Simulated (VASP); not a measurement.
A run of VASP 6.6.1 is set up as follows.

The input POSCAR:

```
Si
1.0
    2.6420529609      0.0000000000      0.0000000000
   -1.3210264805      2.2880849823      0.0000000000
    0.0000000000      0.0000000000      4.5407481299
Si
2
Direct
    0.3333333333      0.6666666667      0.2500000000
    0.6666666667      0.3333333333      0.7500000000
```

File INCAR.step1:

```
  PREC = Accurate
  ENCUT = 520
  ISMEAR = -1
  SIGMA = 0.08
  LREAL = F
  LASPH = T
  NELM = 60
  NBANDS = 11
  GGA = PE
  ALGO = Normal
  EDIFF = 1E-4
  LWAVE = T
  LCHARG = F
```

The input INCAR.step2:

```
  PREC = Accurate
  ENCUT = 520
  EDIFF = 1E-6
  ISMEAR = -1
  SIGMA = 0.08
  LREAL = F
  LASPH = T
  NELM = 60
  ALGO = Normal
  ISIF = 2
  LWAVE = F
  LCHARG = F
  METAGGA = R2SCAN
  LMIXTAU = T
  NBANDS = 11
  ISTART = 1
```

Contents of KPOINTS:

```
Automatic mesh
0
Gamma
  18 18 10
```

Potentials or basis: VASP PAW PBE potentials, release 64 (Si).

Run with:

```console
$ cat potpaw_PBE.64/Si/POTCAR > POTCAR
$ cp INCAR.step1 INCAR
$ mpirun -np 1 vasp_std > vasp.out
$ cp INCAR.step2 INCAR
$ mpirun -np 1 vasp_std > vasp.out
```

(1) What does it give for the band gap on the k mesh?

(2) What does it give for the pressure?

Answers

(1) zero (bands 4 and 5 overlap by 14.21 eV).

(2) 0.0 GPa.

Caveat: the PAW data sets were made with another functional, which shifts forces and pressure a little.

The r2SCAN single point behind this (2 atoms in its input) took 1.7 min of wall time on one MPI rank of Intel Xeon Platinum 8488C (Sapphire Rapids). The host was shared with other jobs.
